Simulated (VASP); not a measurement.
# Li3ClO (P4mm) in VASP: further runs, part 2 of 2

VASP 6.6.1. Earlier steps stand in the parts before.

**4. Single point, PBE (mode 4 (138.6 1/cm) frozen in, largest displacement -0.300 Å)**

INCAR reads:

```
SYSTEM = Li3ClO
ALGO = Normal ; EDIFF = 1E-6
ENCUT = 520 ; GGA = PE
ISIF = 2 ; ISMEAR = 0
LASPH = .True. ; LCHARG = .False.
LREAL = .False. ; LWAVE = .False.
NBANDS = 19 ; NELM = 80
PREC = Accurate ; SIGMA = 0.05
```

KPOINTS reads:

```
k-points
0
Gamma
  6 6 6
  0 0 0
```

POSCAR reads:

```
Li3ClO
1.0
    3.8866154608      0.0000000000      0.0000000000
    0.0000000000      3.8866154608      0.0000000000
    0.0000000000      0.0000000000      3.8866154608
Li Cl O
3 1 1
Direct
   -0.0490682334      0.5000000000      0.5000000000
    0.4228120191      0.0000000000      0.5000000000
    0.4228120191      0.5000000000      0.0000000000
    0.0533534887      0.0000000000      0.0000000000
    0.4700307231      0.5000000000      0.5000000000
```

Potentials or basis: VASP PAW PBE potentials, release 64 (Li_sv, Cl, O).

Command:

```
> cat potpaw_PBE.64/Li_sv/POTCAR potpaw_PBE.64/Cl/POTCAR potpaw_PBE.64/O/POTCAR > POTCAR
> mpirun -np 1 vasp_std > vasp.out
```

OUTCAR:

```text
SYSTEM = Li3ClO
   EDIFF = 1E-6
   ENCUT = 520
   GGA = PE
   ISIF = 2
   ISMEAR = 0
   LASPH = .True.
   LREAL = .False.
   NELM = 80
   PREC = Accurate

 ion  position               nearest neighbor table
   1  0.951  0.500  0.500-   5 1.87   5 2.02
   2  0.423  0.000  0.500-   5 1.95   5 1.95   4 2.42   4 2.42
   3  0.423  0.500  0.000-   5 1.95   5 1.95   4 2.42   4 2.42
   4  0.053  0.000  0.000-   2 2.42   3 2.42   2 2.42   3 2.42
   5  0.470  0.500  0.500-   1 1.87   2 1.95   3 1.95   3 1.95   2 1.95   1 2.02

  LATTYP: Found a simple cubic cell.
 ALAT       =     3.8866154608

  Lattice vectors:

 A1 = (   3.8866154608,   0.0000000000,   0.0000000000)
 A2 = (   0.0000000000,   3.8866154608,   0.0000000000)
 A3 = (   0.0000000000,   0.0000000000,   3.8866154608)

Analysis of symmetry for initial positions (statically):
=====================================================================
 Subroutine PRICEL returns:
 Original cell was already a primitive cell.

 Routine SETGRP: Setting up the symmetry group for a
 simple cubic supercell.

 Subroutine GETGRP returns: Found  8 space group operations
 (whereof  8 operations were pure point group operations)
 out of a pool of 48 trial point group operations.

The static configuration has the point symmetry C_4v.

Analysis of symmetry for dynamics (positions and initial velocities):
=====================================================================
 Subroutine PRICEL returns:
 Original cell was already a primitive cell.

 Routine SETGRP: Setting up the symmetry group for a
 simple cubic supercell.

 Subroutine GETGRP returns: Found  8 space group operations
 (whereof  8 operations were pure point group operations)
 out of a pool of 48 trial point group operations.

[... 125 lines left out ...]
     AMIX     =   0.40;   BMIX     =  1.00
     AMIX_MAG =   1.60;   BMIX_MAG =  1.00
  volume/ion in A,a.u.               =      11.74        79.24
  Fermi-wavevector in a.u.,A,eV,Ry     =   1.180259  2.230367 18.953084  1.393012
  Thomas-Fermi vector in A             =   2.316555
   LORBIT       =      0    0 simple, 1 ext, 2 COOP (PROOUT), +10 PAW based schemes
   GGA     = PE    functional components
   LHFCALC =     F    Hartree Fock is set to
   AEXX    =    0.0000 exact exchange contribution
   IVDW    =     0    specifies the selected vdW correction
   LEPSILON=     F    determine dielectric tensor
   LRPA    =     F    only Hartree local field effects (RPA)
 non-spin polarized calculation
 Gauss-broadening in eV      SIGMA  =   0.05
  energy-cutoff  :      520.00
  volume of cell :       58.71
 maximum number of plane-waves:      1602
 NGX is ok and might be reduce to    30
   NGX = 15   NGY = 15   NGZ = 15

 number of electron      21.9999993 magnetization

 Free energy of the ion-electron system (eV)
  ---------------------------------------------------
  ext. energy  EPLUGINS =         0.00000000
  ---------------------------------------------------
  free energy    TOTEN  =       -21.51194977 eV

  energy without entropy =      -21.51194977  energy(sigma->0) =      -21.51194977

 E-fermi :   2.1030     XC(G=0):  -9.1314

 val. band max:        1.8149475208   @ k =   0.5000   0.5000   0.0000
 cond. band min:       6.5836484357   @ k =   0.0000   0.0000   0.0000
 fundamental gap:      4.7687009150
 Fermi energy:         2.1030140877

 k-point     1 :       0.0000    0.0000    0.0000
  band No.  band energies     occupation
      1     -41.7479      2.00000
      2     -41.5958      2.00000
      3     -41.5564      2.00000
      4     -13.3860      2.00000
      5     -12.4815      2.00000
      6      -1.4191      2.00000
[... 505 lines left out ...]
      6      -1.8082      2.00000
[... 11 lines left out ...]
     18      13.9787      0.00000
     19      15.3870      0.00000

 [... further k-points ...]

------------------------ aborting loop because EDIFF is reached ----------------------------------------

  FORCE on cell =-STRESS in cart. coord.  units (eV):
  Direction    XX          YY          ZZ          XY          YZ          ZX
  --------------------------------------------------------------------------------------
  -------------------------------------------------------------------------------------
  Total        0.7807437      0.5543961      0.5543961     -0.0000000      0.0000000      0.0000000
  in kB       21.3061188     15.1292026     15.1292026     -0.0000000      0.0000000      0.0000000
  external PRESSURE =      17.1881747 kB  Pullay stress =       0.0000000 kB

 VOLUME and BASIS-vectors are now :
 -----------------------------------------------------------------------------
  energy-cutoff  :      520.00
  volume of cell :       58.71
      direct lattice vectors                 reciprocal lattice vectors
     3.886615461  0.000000000  0.000000000     0.257293270  0.000000000  0.000000000
     0.000000000  3.886615461  0.000000000     0.000000000  0.257293270  0.000000000
     0.000000000  0.000000000  3.886615461     0.000000000  0.000000000  0.257293270

 POSITION                                       TOTAL-FORCE (eV/Angst)
 -----------------------------------------------------------------------------------
      3.69591      1.94331      1.94331         0.104787     -0.000000      0.000000
      1.64331      0.00000      1.94331         0.305537      0.000000     -0.000000
      1.64331      1.94331      0.00000         0.305537     -0.000000     -0.000000
      0.20736      0.00000      0.00000        -0.745660     -0.000000      0.000000
      1.82683      1.94331      1.94331         0.029799      0.000000     -0.000000
 -----------------------------------------------------------------------------------
    total drift:                                0.002975      0.000000     -0.000002

  FREE ENERGIE OF THE ION-ELECTRON SYSTEM (eV)
  ---------------------------------------------------
  free  energy   TOTEN  =       -21.5119497692 eV

  energy  without entropy=      -21.5119497692  energy(sigma->0) =      -21.51194977
```

OSZICAR:

```text
N       E                     dE             d eps       ncg     rms          rms(c)
DAV:   1     0.130227133885E+03    0.13023E+03   -0.10364E+04  1520   0.121E+03
DAV:   2    -0.975724082263E+01   -0.13998E+03   -0.13396E+03  1845   0.291E+02
DAV:   3    -0.251098238058E+02   -0.15353E+02   -0.15269E+02  2903   0.699E+01
DAV:   4    -0.254457241376E+02   -0.33590E+00   -0.33547E+00  2058   0.134E+01
DAV:   5    -0.254580795314E+02   -0.12355E-01   -0.12355E-01  2389   0.190E+00    0.101E+01
DAV:   6    -0.216292085961E+02    0.38289E+01   -0.10079E+01  1672   0.210E+01    0.403E+00
DAV:   7    -0.215896122276E+02    0.39596E-01   -0.11232E+00  1966   0.514E+00    0.285E+00
DAV:   8    -0.215287559424E+02    0.60856E-01   -0.45190E-01  1733   0.415E+00    0.103E+00
DAV:   9    -0.215102854638E+02    0.18470E-01   -0.14187E-01  1996   0.180E+00    0.328E-01
DAV:  10    -0.215119759282E+02   -0.16905E-02   -0.13155E-02  1954   0.630E-01    0.120E-01
DAV:  11    -0.215119258556E+02    0.50073E-04   -0.33660E-03  1986   0.322E-01    0.258E-02
DAV:  12    -0.215119529087E+02   -0.27053E-04   -0.25122E-04  2041   0.941E-02    0.187E-02
DAV:  13    -0.215119498695E+02    0.30392E-05   -0.68630E-05  1932   0.420E-02    0.724E-03
DAV:  14    -0.215119497692E+02    0.10027E-06   -0.85889E-06  1980   0.168E-02
   1 F= -.21511950E+02 E0= -.21511950E+02  d E =-.115571E-17
```

It took 20 s on 1 thread of Intel Xeon 6975P-C (Granite Rapids), shared host; peak memory 0.18 GiB.

Results:

| Property | Result |
| --- | --- |
| Free energy | -21.5119 eV |
| Largest force | 0.746 eV/Å |
| Band gap on the k mesh | 4.77 eV, indirect (least direct gap 4.88 eV) |

Forces in eV/Å, atoms in the order of the input:
```
Li   0.105  0.000  0.000
Li   0.306  0.000  0.000
Li   0.306  0.000  0.000
Cl  -0.746  0.000  0.000
O    0.030  0.000  0.000
```

Levels at points of the mesh, in eV from the valence-band top:
```tsv
k point	band 9	band 10	band 11	band 12	band 13	band 14
(0.00, 0.00, 0.00)	-0.70	-0.43	-0.43	4.77	6.77	7.07
(0.50, 0.00, 0.00)	-0.93	-0.85	-0.85	6.43	6.58	8.91
(0.00, 0.50, 0.00)	-1.03	-0.97	-0.89	6.44	6.55	8.21
(0.50, 0.50, 0.00)	-0.83	-0.03	0.00	4.88	6.70	7.92
(0.00, 0.50, 0.50)	-0.91	-0.01	-0.01	5.50	6.75	7.97
(0.50, 0.50, 0.50)	-0.72	-0.64	-0.64	7.55	7.55	8.50
```

Caveat: the cutoff is under 1.25 times the usual one of these potentials, so pressure, stress and relaxed cells hold a basis-set (Pulay) error. A k mesh can miss the band edges.

**5. The runs side by side**

```tsv
cell	gap on the mesh (eV)	largest force (eV/Å)
mode 4 (138.6 1/cm) frozen in, largest displacement +0.263 Å	4.79	0.61
mode 4 (138.6 1/cm) frozen in, largest displacement +0.113 Å	4.84	0.21
mode 4 (138.6 1/cm) frozen in, largest displacement -0.300 Å	4.77	0.75
```

Alike in all rows: task single point; level PBE; potentials or basis VASP PAW PBE potentials, release 64 (Li_sv, Cl, O); no spin polarisation; k mesh 6 × 6 × 6; cutoff (eV) 520; smearing gaussian 0.05 eV.

Caveats: the cutoff is under 1.25 times the usual one of these potentials, so pressure, stress and relaxed cells hold a basis-set (Pulay) error.

Total energies depend on the potentials used, so only differences within one code and one set of settings carry meaning.
